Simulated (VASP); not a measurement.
# Hf2Cu (I4/mmm) in VASP: relaxation of the atoms with r2SCAN

Aim: the relaxation of the atoms of Hf2Cu with r2SCAN.

All numbers are computed with VASP 6.6.1; they aren't measurements. Logs are shortened: lines on timing, memory, paths and dates and some standing lists are left out, and cuts for length are marked.

## Step 1: The cell of the first run

Symmetry: I4/mmm, No. 139, tetragonal system. Conventional cell: a = 3.223 Å, b = 3.223 Å, c = 11.351 Å, α = 90.00°, β = 90.00°, γ = 90.00°. Within 4.0 Å of Hf (site symmetry 4mm) lie 5 Cu at 2.89 to 3.91 Å and 9 Hf at 3.12 to 3.54 Å. Within 4.0 Å of Cu (site symmetry 4/mmm) lie 10 Hf at 2.89 to 3.91 Å and 4 Cu at 3.22 Å.

## Step 2: Relaxation of the atoms, r2SCAN

File POSCAR:

```
Hf2Cu
1.0
   -1.6116294700      1.6116294700      5.6755674900
    1.6116294700     -1.6116294700      5.6755674900
    1.6116294700      1.6116294700     -5.6755674900
Hf Cu
2 1
Direct
    0.3440465300      0.3440465300      0.0000000000
    0.6559534700      0.6559534700      0.0000000000
    0.0000000000      0.0000000000      0.0000000000
```

File INCAR.step1:

```
SYSTEM = Hf2Cu
ALGO = Normal
EDIFF = 1E-4
ENCUT = 520
GGA = PE
ISMEAR = -1
KPAR = 4
LASPH = .True.
LCHARG = .False.
LREAL = .False.
LWAVE = .True.
NELM = 60
PREC = Accurate
SIGMA = 0.1
```

File INCAR.step2:

```
SYSTEM = Hf2Cu
ALGO = Normal
EDIFF = 1E-7
EDIFFG = -0.01
ENCUT = 520
IBRION = 2
ISIF = 2
ISMEAR = -1
ISTART = 1
KPAR = 4
LASPH = .True.
LCHARG = .False.
LMIXTAU = .True.
LREAL = .False.
LWAVE = .False.
METAGGA = R2SCAN
NELM = 60
NSW = 50
PREC = Accurate
SIGMA = 0.1
```

File KPOINTS:

```
k-points
0
Gamma
  13 13 13
  0 0 0
```

Potentials or basis: VASP PAW PBE potentials, release 64 (Hf_pv, Cu).

On the command line:

```sh
> cat potpaw_PBE.64/Hf_pv/POTCAR potpaw_PBE.64/Cu/POTCAR > POTCAR
> cp INCAR.step1 INCAR
> mpirun -np 4 vasp_std > vasp.out
> cp INCAR.step2 INCAR
> mpirun -np 4 vasp_std > vasp.out
```

OUTCAR:

```text
SYSTEM = Hf2Cu
   EDIFF = 1E-7
   EDIFFG = -0.01
   ENCUT = 520
   IBRION = 2
   ISIF = 2
   ISMEAR = -1
   ISTART = 1
   LASPH = .True.
   LREAL = .False.
   METAGGA = R2SCAN
   NELM = 60
   NSW = 50
   PREC = Accurate

 ion  position               nearest neighbor table
   1  0.344  0.344  0.000-   3 2.89   3 2.89   3 2.89   3 2.89   2 3.12   2 3.12   2 3.12   2 3.12
                             2 3.54
   2  0.656  0.656  0.000-   3 2.89   3 2.89   3 2.89   3 2.89   1 3.12   1 3.12   1 3.12   1 3.12
                             1 3.54
   3  0.000  0.000  0.000-   2 2.89   2 2.89   2 2.89   1 2.89   2 2.89   1 2.89   1 2.89   1 2.89

  LATTYP: Found a body centered tetragonal cell.
 ALAT       =     3.2232589400
 C/A-ratio  =     3.5216329781

  Lattice vectors:

 A1 = (  -1.6116294700,   1.6116294700,   5.6755674900)
 A2 = (   1.6116294700,  -1.6116294700,   5.6755674900)
 A3 = (   1.6116294700,   1.6116294700,  -5.6755674900)

Analysis of symmetry for initial positions (statically):
=====================================================================
 Subroutine PRICEL returns:
 Original cell was already a primitive cell.

 Routine SETGRP: Setting up the symmetry group for a
 body centered tetragonal supercell.

 Subroutine GETGRP returns: Found 16 space group operations
 (whereof 16 operations were pure point group operations)
 out of a pool of 16 trial point group operations.

The static configuration has the point symmetry D_4h.

Analysis of symmetry for dynamics (positions and initial velocities):
=====================================================================
 Subroutine PRICEL returns:
 Original cell was already a primitive cell.

 Routine SETGRP: Setting up the symmetry group for a
 body centered tetragonal supercell.

 Subroutine GETGRP returns: Found 16 space group operations
 (whereof 16 operations were pure point group operations)
 out of a pool of 16 trial point group operations.

The dynamic configuration has the point symmetry D_4h.

 Subroutine INISYM returns: Found 16 space group operations
 (whereof 16 operations are pure point group operations),
 and found     1 'primitive' translations

----------------------------------------------------------------------------------------

                                     Primitive cell

  volume of cell :      58.9657

  direct lattice vectors                    reciprocal lattice vectors
    -1.611629470  1.611629470  5.675567490     0.000000000  0.310245009  0.088096917
     1.611629470 -1.611629470  5.675567490     0.310245009  0.000000000  0.088096917
     1.611629470  1.611629470 -5.675567490     0.310245009  0.310245009  0.000000000

  length of vectors
     6.116107049  6.116107049  6.116107049     0.322510516  0.322510516  0.438752700

  position of ions in fractional coordinates (direct lattice)
     0.344046530  0.344046530  0.000000000
     0.655953470  0.655953470  0.000000000
     0.000000000  0.000000000  0.000000000

  ion indices of the primitive-cell ions
   primitive index   ion index
                 1           1
                 2           2
                 3           3

----------------------------------------------------------------------------------------

 KPOINTS: k-points

Automatic generation of k-mesh.
 Grid dimensions read from file:
 generate k-points for:   13   13   13

 Generating k-lattice:

  Cartesian coordinates                     Fractional coordinates (reciprocal lattice)
     0.000000000  0.023865001  0.006776686     0.076923077  0.000000000  0.000000000
     0.023865001  0.000000000  0.006776686     0.000000000  0.076923077  0.000000000
     0.023865001  0.023865001  0.000000000     0.000000000  0.000000000  0.076923077

  Length of vectors
     0.024808501  0.024808501  0.033750208

  Shift w.r.t. Gamma in fractional coordinates (k-lattice)
     0.000000000  0.000000000  0.000000000

 Subroutine IBZKPT returns following result:
 ===========================================

 Found    196 irreducible k-points:

 Following reciprocal coordinates:
            Coordinates               Weight
  0.000000  0.000000  0.000000      1.000000
  0.076923  0.000000  0.000000      8.000000
  0.153846  0.000000  0.000000      8.000000
  0.230769  0.000000  0.000000      8.000000
  0.307692  0.000000  0.000000      8.000000
  0.384615  0.000000  0.000000      8.000000
[... 16 lines left out ...]
  0.384615  0.153846  0.000000     16.000000
  0.461538  0.153846 -0.000000     16.000000
 [... further k-points ...]
   k-points           NKPTS =    196   k-points in BZ     NKDIM =    196   number of bands    NBANDS=     19
   number of dos      NEDOS =    301   number of ions     NIONS =      3
   total plane-waves  NPLWV = 110592
   dimension x,y,z NGX =    48 NGY =   48 NGZ =   48
   dimension x,y,z NGXF=    96 NGYF=   96 NGZF=   96
   ions per type =               2   1
   NGX,Y,Z   is equivalent  to a cutoff of  13.05, 13.05, 13.05 a.u.
   NGXF,Y,Z  is equivalent  to a cutoff of  26.09, 26.09, 26.09 a.u.
 SYSTEM =  Hf2Cu
   PREC   = accura    normal or accurate (medium, high low for compatibility)
   ISTART =      1    job   : 0-new  1-cont  2-samecut
   ICHARG =      0    charge: 1-file 2-atom 10-const
   ISPIN  =      1    spin polarized calculation?
   LNONCOLLINEAR =      F non collinear calculations
   LSORBIT =      F    spin-orbit coupling
   LASPH  =      T    aspherical Exc in radial PAW
   ENCUT  =  520.0 eV  38.22 Ry    6.18 a.u.  11.37 11.37 11.37*2*pi/ulx,y,z
   NELM   =     60;   NELMIN=  2; NELMDL=  0     # of ELM steps
   EDIFF  = 0.1E-06   stopping-criterion for ELM
   LREAL  =      F    real-space projection
   EDIFFG = -.1E-01   stopping-criterion for IOM
   NSW    =     50    number of steps for IOM
   IBRION =      2    ionic relax: 0-MD 1-quasi-New 2-CG
   NFREE  =      1    steps in history (QN), initial steepest desc. (CG)
   ISIF   =      2    stress and relaxation
   ISYM   =      2    0-nonsym 1-usesym 2-fastsym
   POTIM  = 0.5000    time-step for ionic-motion
   TEBEG  =    0.0;   TEEND  =   0.0 temperature during run
   PSTRESS=    0.0 pullay stress
   NELECT =      31.0000    total number of electrons
   NUPDOWN=      -1.0000    fix difference up-down
   EMIN   =  10.00;   EMAX   =-10.00  energy-range for DOS
   EFERMI =   0.00;   METHOD = LEGACY
   ISMEAR =    -1;   SIGMA  =   0.10  broadening in eV -4-tet -1-fermi 0-gaus
   EFERMI_NEDOS =   21; number of points for ismear=-14 and -15
   IALGO  =     38    algorithm
   IMIX   =      4    mixing-type and parameters
     AMIX     =   0.40;   BMIX     =  1.00
     AMIX_MAG =   1.60;   BMIX_MAG =  1.00
  volume/ion in A,a.u.               =      19.66       132.64
  Fermi-wavevector in a.u.,A,eV,Ry     =   1.321282  2.496861 23.752860  1.745786
  Thomas-Fermi vector in A             =   2.451047
   LORBIT       =      0    0 simple, 1 ext, 2 COOP (PROOUT), +10 PAW based schemes
   METAGGA = R2SCAN    functional components
   LHFCALC =     F    Hartree Fock is set to
   AEXX    =    0.0000 exact exchange contribution
   IVDW    =     0    specifies the selected vdW correction
   LEPSILON=     F    determine dielectric tensor
   LRPA    =     F    only Hartree local field effects (RPA)
 conjugate gradient relaxation of ions
 non-spin polarized calculation
  energy-cutoff  :      520.00
  volume of cell :       58.97
 maximum number of plane-waves:      1610
 NGX is ok and might be reduce to    48
   NGX = 23   NGY = 23   NGZ = 23

--------------------------------------- Ionic step        1  -------------------------------------------

 number of electron      30.9999998 magnetization

 Free energy of the ion-electron system (eV)
  ---------------------------------------------------
  ext. energy  EPLUGINS =         0.00000000
  ---------------------------------------------------
  free energy    TOTEN  =      -101.54012076 eV

  energy without entropy =     -101.48789616  energy(sigma->0) =     -101.51400846

------------------------ aborting loop because EDIFF is reached ----------------------------------------

  FORCE on cell =-STRESS in cart. coord.  units (eV):
  Direction    XX          YY          ZZ          XY          YZ          ZX
  --------------------------------------------------------------------------------------
  -------------------------------------------------------------------------------------
  Total       -2.7065727     -2.7065727     -2.6516118      0.0000000      0.0000000      0.0000000
  in kB      -73.5411806    -73.5411806    -72.0478187      0.0000000      0.0000000      0.0000000
  external PRESSURE =     -73.0433933 kB  Pullay stress =       0.0000000 kB
[... 96 lines left out ...]
  energy  without entropy=     -101.4911127311  energy(sigma->0) =     -101.51636785

--------------------------------------- Ionic step        4  -------------------------------------------

 number of electron      30.9999999 magnetization

 Free energy of the ion-electron system (eV)
  ---------------------------------------------------
  ext. energy  EPLUGINS =         0.00000000
  ---------------------------------------------------
  free energy    TOTEN  =      -101.54163503 eV

  energy without entropy =     -101.49101072  energy(sigma->0) =     -101.51632287

 E-fermi :   4.9233     XC(G=0): -12.2963

 val. band max:        4.9081751496   @ k =  -0.2308   0.2308   0.2308
 cond. band min:       4.9294364539   @ k =  -0.2308   0.3077   0.0769
 fundamental gap:      0.0212613043
 Fermi energy:         4.9232894367

 k-point     1 :       0.0000    0.0000    0.0000
  band No.  band energies     occupation
      1     -27.0664      2.00000
      2     -26.7205      2.00000
      3     -26.7205      2.00000
      4     -26.5858      2.00000
      5     -26.5364      2.00000
      6     -26.5364      2.00000
[... 11 lines left out ...]
     18       7.4904      0.00000
     19       7.8600      0.00000
[... 489 lines left out ...]
      3     -26.7297      2.00000
      4     -26.6902      2.00000
      5     -26.6433      2.00000
      6     -26.6267      2.00000
[... 11 lines left out ...]
     18       6.4568      0.00000
     19       6.9132      0.00000

 [... further k-points ...]
[... 5 lines left out ...]
  --------------------------------------------------------------------------------------
  -------------------------------------------------------------------------------------
  Total       -2.6804015     -2.6804015     -2.5750734      0.0000000      0.0000000      0.0000000
  in kB      -72.8300737    -72.8300737    -69.9681691      0.0000000      0.0000000      0.0000000
  external PRESSURE =     -71.8761055 kB  Pullay stress =       0.0000000 kB
[... 18 lines left out ...]
  FREE ENERGIE OF THE ION-ELECTRON SYSTEM (eV)
  ---------------------------------------------------
  free  energy   TOTEN  =      -101.5416350322 eV

  energy  without entropy=     -101.4910107161  energy(sigma->0) =     -101.51632287

 reached required accuracy - stopping structural energy minimisation
```

Wall time 25 min (4 MPI ranks of AMD EPYC 9R45 (Zen 5), shared host); peak memory 0.55 GiB.

What came out:

* Free energy: -101.5416 eV
* Energy gained by relaxing: 0.5 meV/atom
* Ionic steps: 4
* Pressure after relaxing: -7.2 GPa
* Band gap on the k mesh: zero (an odd number of electrons rules out a gap without spin polarisation)

The path:
```tsv
step	energy change (eV)	largest force (eV/Å)	pressure (GPa)
1	0.0000	0.1477	-7.30
2	-0.0014	0.0479	-7.23
3	-0.0015	0.0112	-7.18
4	-0.0015	0.0000	-7.19
```

Final structure:
```
CELL_PARAMETERS angstrom
-1.61163 1.61163 5.67557
1.61163 -1.61163 5.67557
1.61163 1.61163 -5.67557
ATOMIC_POSITIONS crystal
Hf 0.34312 0.34312 0.00000
Hf 0.65688 0.65688 0.00000
Cu 0.00000 0.00000 0.00000
```

Caveat: the PAW data sets were made with another functional, which shifts forces and pressure a little; spin-orbit coupling is left out, which moves the levels of the heavy elements.

The gap in the log of VASP goes by the Fermi energy; the results here count the filled bands.